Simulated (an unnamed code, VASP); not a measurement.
# Ba2TeSe in two plane-wave programs, part 2 of 2

One calculation is typed for both programs; each brings its own data sets and cutoff. How far apart do they land? The cell is invented: As first built, before any earlier steps moved the atoms (in the runner's words): it takes the TePb2Se structure with some of its atoms replaced by other elements, volume scaled by an estimate. It may not be a known or stable phase. The cell is taken from a series of VASP runs on this material, whose earlier steps may have relaxed, scaled or displaced it; both programs get it as it stands. Other levels of theory on this material are compared in a session of their own.

VASP 6.6.1 and the unnamed code.

So far. Step 2 (VASP: band structure, RPBE, spin-orbit coupling): The run ends at a pressure of 0.01 GPa, with forces up to 0.0083 eV/Å.

## (3) the unnamed code: band structure, RPBE, spin-orbit coupling

Level of this step: the unnamed code beside VASP: Kohn-Sham DFT, plane waves, RPBE, spin-orbit coupling (unnamed code).

The unnamed code runs on its fully relativistic PAW (standard-fr) files.

The same cell, functional, mesh and smearing now go to the unnamed code, which takes its cutoff from its data sets.

The input, input.yaml:

```yaml
crystal:
  lattice:
    - [2.4661263638, 1.4238183138, 8.0763280829]
    - [-2.4661263638, 1.4238183138, 8.0763280829]
    - [0.0, -2.8476366275, 8.0763280829]
  atoms:
    - { symbol: Ba, position: [0.7453535018, 0.7453535018, 0.7453535018] }
    - { symbol: Ba, position: [0.2546464982, 0.2546464982, 0.2546464982] }
    - { symbol: Te, position: [0.5, 0.5, 0.5] }
    - { symbol: Se, position: [0.0, 0.0, 0.0] }
hamiltonian:
  xc: rpbe
  pseudopotentials: { kind: paw_fr }
magnetization:
  noncollinear: true
  spin_orbit: true
kpoints:
  mp_grid: { grid: [4, 4, 4] }
  band_path:
    path:
      - [0.0, 0.0, 0.0]
      - [0.13333, 0.0, 0.0]
      - [0.3, 0.0, 0.0]
      - [0.46667, 0.0, 0.0]
      - [0.5, 0.03748, -0.03748]
      - [0.5, 0.09994, -0.09994]
      - [0.5, 0.1624, -0.1624]
      - [0.77093, 0.5, 0.22907]
      - [0.66673, 0.5, 0.33327]
      - [0.56252, 0.5, 0.43748]
      - [0.46667, 0.46667, 0.46667]
      - [0.3, 0.3, 0.3]
      - [0.13333, 0.13333, 0.13333]
      - [0.0, 0.0, 0.0]
      - [0.11456, 0.0, -0.11456]
      - [0.20622, 0.0, -0.20622]
      - [0.32078, 0.0, -0.32078]
      - [0.62505, 0.37495, 0.0]
      - [0.57294, 0.42706, 0.0]
      - [0.52084, 0.47916, 0.0]
      - [0.5, 0.5, 0.0]
      - [0.52084, 0.52084, 0.02498]
      - [0.57294, 0.57294, 0.08745]
      - [0.62505, 0.62505, 0.14991]
      - [0.64589, 0.64589, 0.20823]
      - [0.59378, 0.59378, 0.31243]
      - [0.54168, 0.54168, 0.41664]
      - [0.5, 0.0, 0.0]
      - [0.6042, 0.11456, 0.11456]
      - [0.70841, 0.22913, 0.22913]
      - [0.81261, 0.34369, 0.34369]
    npoints: 1
scf:
  occupations: { method: gaussian, width: 0.05 }
  n_extra_bands: 16
output:
  forces: true
  stress: true
  eigenvalues: true
```

Launch:

```bash
dft run input.yaml --threads 2 --pin off --max-ram 4608MiB --backend cpu --events-out ev --progress --plain --runs-dir out
```

Numbers of over 12 decimals in the logs are rounded to 6 here.

What it wrote:

```text
basis.fft_grid_basis auto: the FFT boxes are laid along the combinations [[1, 0, -1], [0, 1, -1], [0, 0, 1]] of the cell's own vectors, 4.932, 4.932 and 8.564 Å long. The dense box has 36×36×60 points. Along the cell's own vectors, as sized, it would have 60×60×60, 2.78 times as many. Of the 12 symmetry operations that the crystal satisfies within crystal.symmetry.tolerance (time reversal apart; of a slab, those that [...]
scf.n_extra_bands = 16 over 52 filled bands (N_el = 52.0): the run solves 68 bands
Engine: dft, aarch64-unknown-linux-gnu
Pseudopotentials: kind: paw_fr
Pseudopotential: Ba, paw_fr, valence charge 10, recommended cutoff 420 eV (normal), Ba.paw#standard-fr
Pseudopotential: Te, paw_fr, valence charge 16, recommended cutoff 420 eV (normal), Te.paw#standard-fr
Pseudopotential: Se, paw_fr, valence charge 16, recommended cutoff 420 eV (normal), Se.paw#standard-fr
Functional definition: RPBE
  parameter kappa = 0.804
  parameter beta = 0.066725
  exchange = rpbe_x(kappa = kappa, mu = beta*pi^2/3)
  correlation = pbe_c(beta = beta)
non-collinear run that drives no moment, with spin-orbit: no starting moment large enough to seed its density (crystal.atoms[].spin), no starting occupations that ask for one, no magnetisation constraint and no magnetic field, so the semilocal B_xc is pinned to zero
Crystal: 4 atoms, lattice volume = 170.151 Å³
Basis set: ecut = 420 eV, 3333 PW (Γ), FFT grids on a1−a3, a2−a3, a3, exchange–correlation on 72×72×120 points (8 copies of the dense FFT grid, shifted against one another)
Bands: 68, of which v1, the nominal top of the filled ones, is band 52 counted from 1 (51 counted from 0)
Symmetry: 12 space group operations + 12 with time reversal
Magnetic group: BNS 166.98 (UNI 1328), of the structure as read, at distance tolerance 5.5e-5 Å
k-points: 13 of 64
Projection manifold: j_resolved (fully-relativistic pseudo-atomic orbitals)
Non-local potential: Ba, projectors of the file, l = 0: 3, l = 1: 4, l = 2: 4, l = 3: 4
Non-local potential: Te, projectors of the file, l = 0: 2, l = 1: 4, l = 2: 4, l = 3: 4
Non-local potential: Se, projectors of the file, l = 0: 2, l = 1: 4, l = 2: 6, l = 3: 2
PAW form: soft (Blöchl's): semilocal exchange-correlation on the pseudo side does not see the compensation charge
PAW frozen core: Ba, regenerated for the run's functional, and the local potential with it (the file was generated under x = pbe(κ = 0.804, μ = 0.219515), c = pbe(β = 0.066725))
PAW frozen core: Te, regenerated for the run's functional, and the local potential with it (the file was generated under x = pbe(κ = 0.804, μ = 0.219515), c = pbe(β = 0.066725))
PAW frozen core: Se, regenerated for the run's functional, and the local potential with it (the file was generated under x = pbe(κ = 0.804, μ = 0.219515), c = pbe(β = 0.066725))
PAW one-centre angular grid: Ba, 194 points (default); XC on 64 Gauss nodes
PAW one-centre angular grid: Te, 590 points (default); XC on 64 Gauss nodes
PAW one-centre angular grid: Se, 590 points (default); XC on 96 Gauss nodes
Initial density: superposition of atomic densities (chi_scale 0.1, normalization cell, long waves kept (reshape's long-wave potential 0.06 eV rms))
Initial wavefunctions: pseudopotential atomic-orbital guess
Functional: x = rpbe, c = pbe(β = 0.066725)
SCF iter   1: F=—  HF=-24404.566695 eV  |F-HF|=—  |Δ(HF+E_count)|=         —  Δρ=4.19e-2  dr2=7.37e0  dr2_m=0.00e0 (ungated)  ethr=3.10e-3  |M|=0.00e0 ∫|m|=0.00e0 μB  |m|>n=0.0e0 m-floor=0.0e0 τ_xc=0.0e0  β_m=0.30  ⟨swp⟩=12.9  Hψ=2754  notcnv=0  defer=4
preconditioner: auto → Resta (q_TF=auto, 2.239 Å⁻¹)  ε∞=3.0  [insulator: Δε(μ)=0.460 eV  Ē_g=9.899 eV  σ=0.050 eV  W_gap=1.00  n_scr=28 (ndim 8)  ℏωp=13.9 eV  f_vac=0.000  D(μ)=0.00/eV (n_scr^D=0)  ε∞_Penn≈3.0]
spin=Noncollinear: Resta preconditioning applied to the charge; magnetization (m_x, m_y, m_z) channels mix plain (no charge-response kernel on spin).
SCF iter   2: F=—  HF=-24402.977952 eV  |F-HF|=—  |Δ(HF+E_count)|=    1.59e0  Δρ=2.33e-2  dr2=1.82e0  dr2_m=0.00e0 (ungated)  ethr=3.10e-3  |M|=0.00e0 ∫|m|=0.00e0 μB  |m|>n=0.0e0 m-floor=0.0e0 τ_xc=0.0e0  β_m=0.43  ⟨swp⟩=3.0  Hψ=698  notcnv=0  defer=134
SCF iter   3: F=—  HF=-24402.447452 eV  |F-HF|=—  |Δ(HF+E_count)|=   5.30e-1  Δρ=9.73e-3  dr2=2.10e-1  dr2_m=0.00e0 (ungated)  ethr=3.10e-3  |M|=0.00e0 ∫|m|=0.00e0 μB  |m|>n=0.0e0 m-floor=0.0e0 τ_xc=0.0e0  β_m=0.64  ⟨swp⟩=3.2  Hψ=549  notcnv=0  defer=134
SCF iter   4: F=—  HF=-24402.446417 eV  |F-HF|=—  |Δ(HF+E_count)|=   1.04e-3  Δρ=2.91e-3  dr2=2.80e-2  dr2_m=0.00e0 (ungated)  ethr=4.03e-4  |M|=0.00e0 ∫|m|=0.00e0 μB  |m|>n=0.0e0 m-floor=0.0e0 τ_xc=0.0e0  β_m=0.76  ⟨swp⟩=3.0  Hψ=766  notcnv=0  defer=144
SCF iter   5: F=—  HF=-24402.458817 eV  |F-HF|=—  |Δ(HF+E_count)|=   1.24e-2  Δρ=7.63e-4  dr2=1.88e-3  dr2_m=0.00e0 (ungated)  ethr=5.38e-5  |M|=0.00e0 ∫|m|=0.00e0 μB  |m|>n=0.0e0 m-floor=0.0e0 τ_xc=0.0e0  β_m=0.88  ⟨swp⟩=2.9  Hψ=530  notcnv=0  defer=144
SCF iter   6: F=—  HF=-24402.461806 eV  |F-HF|=—  |Δ(HF+E_count)|=   2.99e-3  Δρ=2.15e-4  dr2=1.05e-4  dr2_m=0.00e0 (ungated)  ethr=3.62e-6  |M|=0.00e0 ∫|m|=0.00e0 μB  |m|>n=0.0e0 m-floor=0.0e0 τ_xc=0.0e0  β_m=0.94  ⟨swp⟩=2.2  Hψ=638  notcnv=0  defer=144
SCF iter   7: F=—  HF=-24402.462148 eV  |F-HF|=—  |Δ(HF+E_count)|=   3.42e-4  Δρ=4.67e-5  dr2=5.13e-6  dr2_m=0.00e0 (ungated)  ethr=2.03e-7  |M|=0.00e0 ∫|m|=0.00e0 μB  |m|>n=0.0e0 m-floor=0.0e0 τ_xc=0.0e0  β_m=0.97  ⟨swp⟩=2.0  Hψ=688  notcnv=0  defer=144
SCF iter   8: F=—  HF=-24402.462172 eV  |F-HF|=—  |Δ(HF+E_count)|=   2.34e-5  Δρ=1.55e-5  dr2=6.23e-7  dr2_m=0.00e0 (ungated)  ethr=9.87e-9  |M|=0.00e0 ∫|m|=0.00e0 μB  |m|>n=0.0e0 m-floor=0.0e0 τ_xc=0.0e0  β_m=0.89  ⟨swp⟩=2.0  Hψ=727  notcnv=0  defer=144
SCF iter   9: F=-24402.462173 eV  HF=-24402.462172 eV  |F-HF|=1.16e-7  |Δ(HF+E_count)|=   6.84e-7  Δρ=4.34e-6  dr2=5.95e-8  dr2_m=0.00e0 (ungated)  ethr=1.92e-10  |M|=0.00e0 ∫|m|=0.00e0 μB  |m|>n=0.0e0 m-floor=0.0e0 τ_xc=0.0e0  ⟨swp⟩=15.1  Hψ=3161  notcnv=0
SCF 1 converged in 9 iterations: F = -24402.462173 eV  dr2 = 5.95e-8
  greatest PAW one-centre occupation: 0.999 electrons in one spin orbital (limit 2), on the Se atom at site 3 (counted from 0), in its partial waves of l = 2
NSCF: frozen V_eff on 31 k-points
SCF converged after 9 iterations
Magnetization: |M| = 0.0000 μB,  M = (+0.0000, +0.0000, +0.0000) μB
Absolute magnetization: 0.0000 μB (∫|m|)
  site 0: m = (+0.0000, +0.0000, +0.0000) μB, |m| = 0.0000 μB  (R = 1.41 Å)
  site 1: m = (+0.0000, +0.0000, +0.0000) μB, |m| = 0.0000 μB  (R = 1.41 Å)
  site 2: m = (+0.0000, +0.0000, +0.0000) μB, |m| = 0.0000 μB  (R = 1.47 Å)
  site 3: m = (+0.0000, +0.0000, +0.0000) μB, |m| = 0.0000 μB  (R = 1.41 Å)
Free energy (F): -24402.462173 eV
Harris-Foulkes:  -24402.462172 eV  (|F-HF|=1.16e-7)
Internal energy: -24402.462173 eV  (E = F + TS)
E sigma→0 (E₀):  -24402.462173 eV
Fermi energy:    6.945960 eV
--- Per-component energies (eV) ---
  E_band       = -803.761857
  E_kinetic    = 635.504607
  E_local      = -5105.696011  (includes V_loc(G=0)·N_el)
  E_nonlocal   = -795.779186
  E_hartree    = 2583.555700
  E_xc         = -567.183626
  E_vxc        = -474.646266  (∫ρ·V_xc dr)
  E_paw        = -17070.659200  (= ΣΔE_a)
  E_vpaw       = -230.259451  (= ΣTr[D̂ρ^β])
  E_aug_tail   = -0.000757  (compensation charges beyond the density's cutoff)
  E_ewald      = -4081.791498
  E_core_change = -0.412202  (= ΣΔE_core)
  E_smearing   = -0.000000  (= −TS)
  E_closure    = 0.000000  (closes the sum)
  Σ components = -24402.462173   (vs F -24402.462173, Δ=0.00e0)
--- Forces (eV/Å), atoms counted from 1 ---
  atom   1  Ba     0.00000000     0.00000000     0.00772728
  atom   2  Ba     0.00000000    -0.00000000    -0.00772728
  atom   3  Te     0.00000000    -0.00000000     0.00000000
  atom   4  Se     0.00000000     0.00000000     0.00000000
  max |Σ_I F_I| component: 8.67e-19 eV/Å
--- Stress (GPa, compression-positive) ---
       -0.290629       0.000000       0.000000
        0.000000      -0.290629       0.000000
        0.000000       0.000000      -0.284352
  P = ⅓ Tr σ = -0.2885 GPa (-2.885 kbar)
--- Band table (eV; the first three rows and the last of 13) ---
  k-point 0: bands = [... 48 lower, 5.9959, 5.9959, 6.0937, 6.0937, 8.6476, 8.6476, 9.1313, 9.1313, ... 12 higher]
  k-point 1: bands = [... 48 lower, 5.3754, 5.3754, 5.7118, 5.7118, 8.8015, 8.8015, 9.4794, 9.4794, ... 12 higher]
  k-point 2: bands = [... 48 lower, 5.0144, 5.0144, 5.4746, 5.4746, 8.7523, 8.7523, 8.9338, 8.9338, ... 12 higher]
  k-point 12: bands = [... 48 lower, 5.4111, 5.4111, 5.7626, 5.7626, 9.1873, 9.1873, 9.3166, 9.3166, ... 12 higher]
```

Wall time 56 s (2 threads of Arm Neoverse V1, shared host); peak memory 0.94 GiB.

Reading the cycles: dr2 is the Hartree energy of the density residual (eV), the measure of convergence; HF is the Harris–Foulkes estimate of the energy, which meets the free energy F at convergence.

## (4) Differences

Known differences besides the potentials themselves: spin-orbit coupling enters by fully relativistic files in the unnamed code and inside the spheres in VASP; the data sets hold 52 valence electrons in the unnamed code (fully relativistic PAW (standard-fr) files) and 32 in VASP; the cutoff is 420 eV in the unnamed code and 400 eV in VASP; the unnamed code makes its cores anew for this functional, VASP keeps those of its PBE data sets. Total energies have different zeros and are not compared.

The two programs side by side:

```csv
quantity,unnamed code,VASP,difference
pressure (GPa),-0.29,0.01,-0.30
gap over the path points (eV),1.706,1.630,+0.076
```

Levels at points of the path, from each program's valence-band top (eV; 8 filled, then empty):

```
k (reciprocal lattice)                                                                        unnamed                                                                           VASP
     0.000 0.000 0.000    -1.20 -1.20 -0.71 -0.71 -0.10 -0.10 0.00 0.00 2.55 2.55 3.04 3.04 3.04 3.04    -1.25 -1.25 -0.70 -0.70 -0.09 -0.09 0.00 0.00 2.49 2.49 2.96 2.96 2.96 2.96
     0.133 0.000 0.000  -1.19 -1.19 -0.94 -0.94 -0.40 -0.40 -0.17 -0.17 2.90 2.90 2.95 2.95 3.34 3.34  -1.24 -1.24 -0.96 -0.96 -0.42 -0.42 -0.18 -0.18 2.84 2.84 2.88 2.88 3.28 3.28
     0.300 0.000 0.000  -1.21 -1.21 -1.10 -1.10 -0.82 -0.82 -0.46 -0.46 2.65 2.65 3.34 3.34 3.80 3.80  -1.25 -1.25 -1.14 -1.14 -0.85 -0.85 -0.49 -0.49 2.59 2.59 3.31 3.31 3.74 3.74
     0.467 0.000 0.000  -1.25 -1.25 -1.10 -1.10 -1.06 -1.06 -0.61 -0.61 2.65 2.65 2.87 2.87 4.54 4.54  -1.29 -1.29 -1.14 -1.14 -1.10 -1.10 -0.66 -0.66 2.60 2.60 2.83 2.83 4.51 4.51
    0.500 0.037 -0.037  -1.25 -1.25 -1.12 -1.12 -1.03 -1.03 -0.65 -0.65 2.73 2.73 2.94 2.94 4.41 4.41  -1.30 -1.30 -1.17 -1.17 -1.07 -1.07 -0.69 -0.69 2.69 2.69 2.90 2.90 4.38 4.38
    0.500 0.100 -0.100  -1.25 -1.25 -1.14 -1.14 -0.98 -0.98 -0.77 -0.77 3.17 3.17 3.43 3.43 3.88 3.88  -1.29 -1.29 -1.18 -1.18 -1.02 -1.02 -0.81 -0.81 3.14 3.14 3.42 3.42 3.85 3.85
    0.500 0.162 -0.162  -1.24 -1.24 -1.15 -1.15 -0.96 -0.96 -0.88 -0.88 3.26 3.26 3.48 3.48 3.86 3.86  -1.28 -1.28 -1.20 -1.20 -1.01 -1.01 -0.93 -0.93 3.23 3.23 3.46 3.46 3.85 3.85
     0.771 0.500 0.229  -1.27 -1.27 -1.16 -1.16 -0.92 -0.92 -0.80 -0.80 2.77 2.77 2.97 2.97 4.51 4.51  -1.32 -1.32 -1.21 -1.21 -0.97 -0.97 -0.85 -0.85 2.73 2.73 2.93 2.93 4.49 4.49
     0.667 0.500 0.333  -1.19 -1.19 -1.01 -1.01 -0.67 -0.67 -0.55 -0.55 2.54 2.54 2.71 2.71 3.89 3.89  -1.23 -1.23 -1.04 -1.04 -0.70 -0.70 -0.59 -0.59 2.49 2.49 2.66 2.66 3.84 3.84
     0.563 0.500 0.437  -1.15 -1.15 -1.00 -1.00 -0.63 -0.63 -0.35 -0.35 2.91 2.91 3.05 3.05 3.60 3.60  -1.18 -1.18 -1.03 -1.03 -0.66 -0.66 -0.39 -0.39 2.88 2.88 3.00 3.00 3.54 3.54
```

Among the levels compared at these points, filled levels agree within 51 meV and empty ones within 81 meV.

## (5) What came out

| Property | Result |
| --- | --- |
| difference in gap over the path points (band structure, RPBE, spin-orbit coupling) | 0.076 eV |

In words: The difference in gap over the path points is 0.076 eV (band structure, RPBE, spin-orbit coupling), within the 0.08 eV picked in this series as the mark of a large difference. 4 further runs of this series are not shown here. Such differences can come from data sets, numerical settings and the points named under the comparisons, not from the functional's error against experiment.

[Lines on the potential files, build, host, timing and source positions are cut from VASP's logs without a mark.]

[Logs are printed without paths, hosts, clocks, repeated set-up lines and the standing remarks that a program may print on its own settings, such as how far it seeks lower states.]

[Hosts, paths, dates, database ids (printed as entryN), source tags and the programs' standing remarks are cut or masked in the printed files.]
